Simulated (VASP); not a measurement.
# Adsorption of HI on the (0 0 1) face of WS2, part 2 of 2

Aim: how strongly HI binds to the (0 0 1) face of WS2, and how it shifts the vacuum level. The molecule starts over a hollow site, tilted. The start is a cell from a database of measured crystal structures.

VASP 6.6.1, plane waves and PAW; the level of theory is named at each step.

So far. Step 4 (The free molecule): Energy at zero smearing: -4.95510 eV. Step 5 (Relaxing the adsorbed molecule): The run ended after 23 ionic steps, 0.181 eV below its first step, once the forces on the free atoms met EDIFFG = -0.05.

## 6. Potential and states with the molecule

A static run like the clean slab's shows how the vacuum level shifts, by charge transfer, by any dipole of the adsorbate and by the slab's own rearrangement.

INCAR reads:

```
SYSTEM = HW4S8I
PREC = Normal
ENCUT = 300
EDIFF = 1E-06
NELM = 120
ISMEAR = 0
SIGMA = 0.05
LREAL = Auto
ALGO = Fast
GGA = CA
NBANDS = 72
LORBIT = 11
LWAVE = .FALSE.
LCHARG = .TRUE.
NCORE = 4
IDIPOL = 3
LDIPOL = .TRUE.
DIPOL = 0.5 0.5 0.44
LVHAR = .TRUE.
LVACPOTAV = .TRUE.
NEDOS = 1500
```

POSCAR reads:

```
HW4S8I
1.0
    6.3160015371      0.0000000000      0.0000000000
   -3.1580007687      5.4698177815      0.0000000000
    0.0000000000      0.0000000000     22.5008553070
S W I H
8 4 1 1
Direct
    0.6666666700      0.3333333300      0.3377649400
    0.6666666700      0.8333333300      0.3377649400
    0.1666666700      0.3333333300      0.3377649400
    0.1666666700      0.8333333300      0.3377649400
    0.6682105135      0.3329080731      0.4753175600
    0.6680451495      0.8351752410      0.4753265758
    0.1671121563      0.3336928444      0.4755880331
    0.1674700360      0.8337178751      0.4756094880
    0.3340429338      0.1669374982      0.4067681275
    0.3340244378      0.6671531284      0.4067308403
    0.8339881466      0.1669923589      0.4063750836
    0.8337243160      0.6668648932      0.4067287254
    0.4714295017      0.4842118204      0.6132732993
    0.6863331914      0.5685456008      0.6632097188
```

KPOINTS reads:

```
Automatic mesh
0
Gamma
3 3 1
0 0 0
```

PAW data sets: S, W, I and H (LDA family, release 64).

On the command line:

```sh
> mpirun -np 4 vasp_std
```

Wall time 80 s (4 MPI ranks of Intel Xeon Platinum 8375C at 2.90GHz (Ice Lake), shared host); peak memory 0.59 GiB.

Numbers from this step:

```
electronic cycles                                 : 25
Fermi energy                                      : -1.926 eV
dipole moment                                     : 0, 0, -0.07988 e·Å
vacuum levels                                     : 3.355, 3.773 eV
ionisation potentials of the upper and lower face : 5.511, 5.929 eV
electron affinities of the upper and lower face   : 3.728, 4.146 eV
```

The density of states has structure finer than the step of the table below, so its rows give means over 1 eV, whole bins alone (the curve runs from -12.0 to 9.51 eV). Peaks (eV: height): total -3.6: 38.2, 2.6: 46.4, 2.8: 45.0, 3.7: 40.7; S p -3.6: 13.9, -2.9: 9.93, -2.3: 9.01, -2.0: 14.1; W s -6.1: 3.89, -4.6: 2.07, 6.2: 2.60, 8.2: 1.96; W p -4.6: 1.34, -3.6: 1.37, -2.9: 3.01, -2.0: 1.51; W d 2.6: 29.9, 2.8: 24.6, 3.3: 28.3, 3.7: 18.3.

Table of density of states by energy, zero at the valence-band top; means over each step; values in states/eV/cell:

```
energy (eV)   total    S p      W s     W p     W d      I p
         -8       0      0        0       0       0        0
         -7   0.761  0.221    0.125  0.0215  0.0911  0.00121
         -6    6.72   1.92    0.647   0.181    1.55   0.0295
         -5    9.60   2.77    0.404   0.369    1.90    0.394
         -4    11.7   3.64    0.253   0.382    3.29    0.284
         -3    7.72   2.72   0.0944   0.403    2.32   0.0234
         -2    11.7   4.66   0.0124   0.511    2.49    0.432
         -1    11.8   2.46   0.0661   0.441    3.56     1.55
          0    1.98  0.293   0.0282  0.0119    1.14   0.0538
          1       0      0        0       0       0        0
          2    3.51  0.623   0.0572  0.0385    1.72  0.00996
          3    15.8   2.24    0.160   0.170    9.62   0.0345
          4    8.44   1.25  0.00860  0.0759    3.08    0.303
          5    8.22   1.53    0.237  0.0269    2.81   0.0477
          6    7.94  0.382    0.547   0.135   0.540   0.0703
          7    11.3  0.518    0.686   0.255   0.341   0.0649
          8    8.91  0.419    0.318   0.350   0.270   0.0407
          9  2.8e-4      0        0  1.8e-5       0        0
```

Zero at the Fermi level. The planar average of the electrostatic potential by height:

height (Å), planar average of the electrostatic potential (eV) and a bar from the least value:
```
      0.0        5.7 ##############################
      0.5        5.7 ##############################
      1.0        5.7 ##############################
      1.5        5.7 ##############################
      2.0        5.7 ##############################
      2.5        5.7 ##############################
      3.0        5.7 ##############################
      3.5        5.7 ##############################
      4.0        5.7 ##############################
      4.5        5.7 ##############################
      5.0        5.7 ##############################
      5.5        5.6 ##############################
      6.0        5.4 #############################
      6.5        4.0 ###########################
      7.0       -2.8 #################
      7.5      -14.2 
      8.0      -10.8 #####
      8.5       -6.6 ###########
      9.0       -9.8 #######
      9.5       -8.8 ########
     10.0       -6.6 ###########
     10.5      -13.8 #
     11.0      -10.8 #####
     11.5        1.5 ########################
     12.0        4.7 #############################
     12.5        5.0 #############################
     13.0        3.2 ##########################
     13.5       -0.8 ####################
     14.0       -1.4 ###################
     14.5        2.0 ########################
     15.0        4.2 ############################
     15.5        5.0 #############################
     16.0        5.2 #############################
     16.5        5.3 #############################
     17.0        5.3 #############################
     17.5        5.3 #############################
     18.0        5.3 #############################
     18.5        5.3 #############################
     19.0        5.3 #############################
     19.5        5.3 #############################
     20.0        5.3 #############################
     20.5        5.3 #############################
     21.0        5.4 ##############################
     21.5        5.7 ##############################
     22.0        5.7 ##############################
```

Density of states in the PAW spheres, an atom over height of the layer and energy from the Fermi level.

Ten even steps from '0' (0.00 states/eV) to '9' (2.38 states/eV), each cell a mean:
```
000000
000000
022000
034000
144170
233190
222220
333310
133100
122100
244200
133100
133100
244242
111131
111100
122100
255200
000000
000000
000000
000000
```
Columns: height of the layer (Å) from 7.6 to 14.9 (not evenly spaced); rows upwards: energy from the Fermi level (eV) from -7.9 to 0.5.

Force by atom:

```
atom  x (eV/Å)  y (eV/Å)  z (eV/Å)   size
  S1    -0.007     0.029     0.002  0.030
  S2     0.025    -0.020    -0.001  0.032
  S3     0.079     0.043     0.045  0.100
  S4     0.022     0.018     0.072  0.077
  S5    -0.016     0.009     0.015  0.024
  S6     0.003    -0.017     0.013  0.022
  S7    -0.001    -0.003    -0.008  0.009
  S8    -0.019    -0.009     0.009  0.024
  W9     0.007    -0.006    -0.043  0.044
 W10    -0.004     0.007    -0.045  0.046
 W11    -0.012    -0.007    -0.031  0.034
 W12    -0.009    -0.008    -0.038  0.039
 I13    -0.032    -0.025     0.022  0.046
 H14    -0.036    -0.010    -0.011  0.039
```

Electrostatic potential energy in the cb plane at fractional x = 0.667, with atoms of S and H within 0.2 Å of it. With pseudopotentials it is smooth inside the atoms' cores, unlike the true potential.

Ten even steps from '0' (-73 eV) to '9' (4 eV), each cell a mean:
```
99999999999999866788888757899999999999999999
99999999999998400389986201699999999999999999
99999999999998200179985000599999999999999999
99999999999998400389986101699999999999999999
99999999999999855788888656899999999999999999
99999999999999998888788889999999888999999999
99999999999999999987778999999998888779999999
99999999999999999987778999999999888668999999
99999999999999988888888888999999988889999999
99999999999999632588888424899999999999999999
99999999999998300179986000599999999999999999
99999999999998300179985000599999999999999999
99999999999999622588887313799999999999999999
99999999999999877888888878999999999999999999
99999999999999999987788999999999999999999999
99999999999999999987778999999999999999999999
99999999999999999987788999999999999999999999
```
Columns run along c (16.0 Å, from fractional 0.09 to 0.80 of the cell; values clipped at the 3rd and 97th percentile), rows up along b (6.3 Å). Atoms in or near the plane, at fractional coordinates: S at (0.34, 0.33), S at (0.34, 0.83), S at (0.48, 0.33), S at (0.48, 0.84), H at (0.66, 0.57).

Valence density in the cb plane at fractional x = 0.667, with atoms of S and H within 0.2 Å of it. It is the smooth field of the valence electrons, not physical close to the nuclei.

Values in units of 1e-1 e/Å³, 9 rows by 16 columns, each cell a mean:
```
0.0 0.0 0.0 0.0 0.0 0.2 3.8 9.2 4.9 5.3 9.1 3.5 0.2 0.1 0.0 0.0
0.0 0.0 0.0 0.0 0.0 0.2 6.0 7.2 5.8 6.2 7.2 5.5 0.4 0.5 0.3 0.1
0.0 0.0 0.0 0.0 0.0 0.1 2.6 7.6 4.4 4.6 7.5 2.4 0.9 2.3 1.7 0.3
0.0 0.0 0.0 0.0 0.0 0.1 0.6 2.1 3.4 3.4 2.0 0.6 1.5 4.4 7.6 1.2
0.0 0.0 0.0 0.0 0.0 0.1 1.9 5.9 4.0 4.1 5.7 1.7 1.1 3.1 4.6 0.8
0.0 0.0 0.0 0.0 0.0 0.2 5.6 8.1 5.6 6.0 8.1 5.1 0.5 0.8 0.6 0.1
0.0 0.0 0.0 0.0 0.0 0.2 4.7 9.2 5.3 5.7 9.1 4.3 0.2 0.1 0.1 0.0
0.0 0.0 0.0 0.0 0.0 0.1 1.1 3.8 3.7 3.7 3.7 1.0 0.1 0.0 0.0 0.0
0.0 0.0 0.0 0.0 0.0 0.1 0.8 2.7 3.5 3.5 2.7 0.7 0.1 0.0 0.0 0.0
```
Columns run along c (16.0 Å, from fractional 0.02 to 0.73 of the cell), rows up along b (6.3 Å). Atoms in or near the plane, at fractional coordinates: S at (0.34, 0.33), S at (0.34, 0.83), S at (0.48, 0.33), S at (0.48, 0.84), H at (0.66, 0.57).

The map of layer states is cut here 0.5 eV above the Fermi level, so it leaves out the states above that.

At the end the adsorbate's closest contact with the slab is I-S at 3.52 Å, 1.66 Å to the side of the slab's atom, and its lowest atom lies 3.10 Å above the highest atom of the slab.

The vacuum level lies 5.51 eV above the highest filled level at the upper face; the two faces differ by 0.42 eV, the step that the slab's dipole of -0.080 e·Å makes.

VASP counts the dipole in electrons times Å, so a positive number points the physical dipole along −c.

The program found no field-free point at its default tolerance, but its printed level agrees with the flat part of the planar average.

## 7. Derived quantities

This step: slab, LDA; plane waves and PAW (VASP 6.6.1).

Derived from the runs above.

Numbers from this step:

- adsorption energy: -0.1841 eV
- highest filled level below the vacuum, with the molecule: 5.511 eV
- shortest molecule-surface distance: 3.517 Å
- nearest pair: I-S
- change of that level's depth: -0.4618 eV
- ionisation potential at the upper face: 5.973 eV

Adsorption energy = -109.964 eV (slab with the molecule) less -104.825 eV (clean slab) less -4.955 eV (free molecule), all at zero smearing; the cell's area is 34.5 Å².

## 8. Slab, bad settings

This step: LDA, no spin polarisation; plane waves and PAW (S, W, I, H) (VASP 6.6.1).

As a lesson, the run is repeated with a fault in its input.

INCAR reads:

```
SYSTEM = HW4S8I
PREC = Normal
ENCUT = 300
EDIFF = 1E-06
NELM = 60
ISMEAR = -5
SIGMA = 0.05
LREAL = Auto
ALGO = Fast
GGA = CA
NBANDS = 54
LORBIT = 11
LWAVE = .FALSE.
LCHARG = .FALSE.
NCORE = 4
IDIPOL = 3
LDIPOL = .TRUE.
DIPOL = 0.5 0.5 0.44
LVHAR = .TRUE.
LVACPOTAV = .TRUE.
```

POSCAR reads:

```
HW4S8I
1.0
    6.3160015371      0.0000000000      0.0000000000
   -3.1580007687      5.4698177815      0.0000000000
    0.0000000000      0.0000000000     22.5008553070
S W I H
8 4 1 1
Selective dynamics
Direct
    0.6666666700      0.3333333300      0.3377649400  F F F
    0.6666666700      0.8333333300      0.3377649400  F F F
    0.1666666700      0.3333333300      0.3377649400  F F F
    0.1666666700      0.8333333300      0.3377649400  F F F
    0.6682105135      0.3329080731      0.4753175600  T T T
    0.6680451495      0.8351752410      0.4753265758  T T T
    0.1671121563      0.3336928444      0.4755880331  T T T
    0.1674700360      0.8337178751      0.4756094880  T T T
    0.3340429338      0.1669374982      0.4067681275  T T T
    0.3340244378      0.6671531284      0.4067308403  T T T
    0.8339881466      0.1669923589      0.4063750836  T T T
    0.8337243160      0.6668648932      0.4067287254  T T T
    0.4714295017      0.4842118204      0.6132732993  T T T
    0.6863331914      0.5685456008      0.6632097188  T T T
```

KPOINTS reads:

```
Automatic mesh
0
Gamma
2 1 1
0 0 0
```

On the command line:

```sh
> mpirun -np 4 vasp_std
```

The job ended after 5.4 s (4 MPI ranks).

The input was rejected at the start.

VASP's message: “IBZKPT: tetrahedron method fails for NKPT<4. NKPT = 2”. No number of this run is used.

The fault in the input: tetrahedra on too few k points (ISMEAR = -5 and k-mesh = [2, 1, 1]). Use more k-points.

## 9. What came out

| Quantity | Value |
| --- | --- |
| adsorption energy | -0.184 eV |
| shortest molecule-surface distance | 3.52 Å |
| nearest pair | I-S |
| highest filled level below the vacuum, with the molecule | 5.51 eV |
| change of that level's depth | -0.462 eV |

In words: HI binds by 0.18 eV, with I-S at 3.52 Å as the closest contact, and the energy to take an electron out through the upper face falls by 0.46 eV. At the end the adsorbate's closest contact with the slab is I-S at 3.52 Å, 1.66 Å to the side of the slab's atom, and its lowest atom lies 3.10 Å above the highest atom of the slab. The most stretched bond, H-I, goes from 1.62 Å in the free molecule to 1.63 Å, so the molecule stays whole. The closest contact is 1.44 times the sum of the covalent radii, too long for a chemical bond. All runs with the molecule are without spin. The energy includes any attraction or repulsion between the molecule and its images. LDA has no long-range dispersion, yet tends to overbind weak contacts. The energy holds no zero-point or thermal part and belongs to this coverage, this thin slab and the geometry reached, which no test shows to be a minimum. Semilocal band edges put the ionisation potential too low and the gap too small. Spin-orbit coupling is left out, which matters for the heavy elements here. The cell in the plane was kept as given and was not relaxed here. The slab has a gap, so the level below the vacuum is counted from the highest filled level. The slab is a single thin layer, with no crystal below it.

[Lines on the potential files, build, host, timing and source positions are cut from VASP's logs without a mark.]

[Logs are printed without paths, hosts, clocks, repeated set-up lines and the standing remarks that a program may print on its own settings, such as how far it seeks lower states.]

[Hosts, paths, dates, database ids (printed as entryN), source tags and the programs' standing remarks are cut or masked in the printed files.]

[Runs that stopped without an error message from VASP are left out.]

[In band tables of VASP the shares of atoms and orbitals are scaled to a sum of 1 inside the atoms' spheres.]
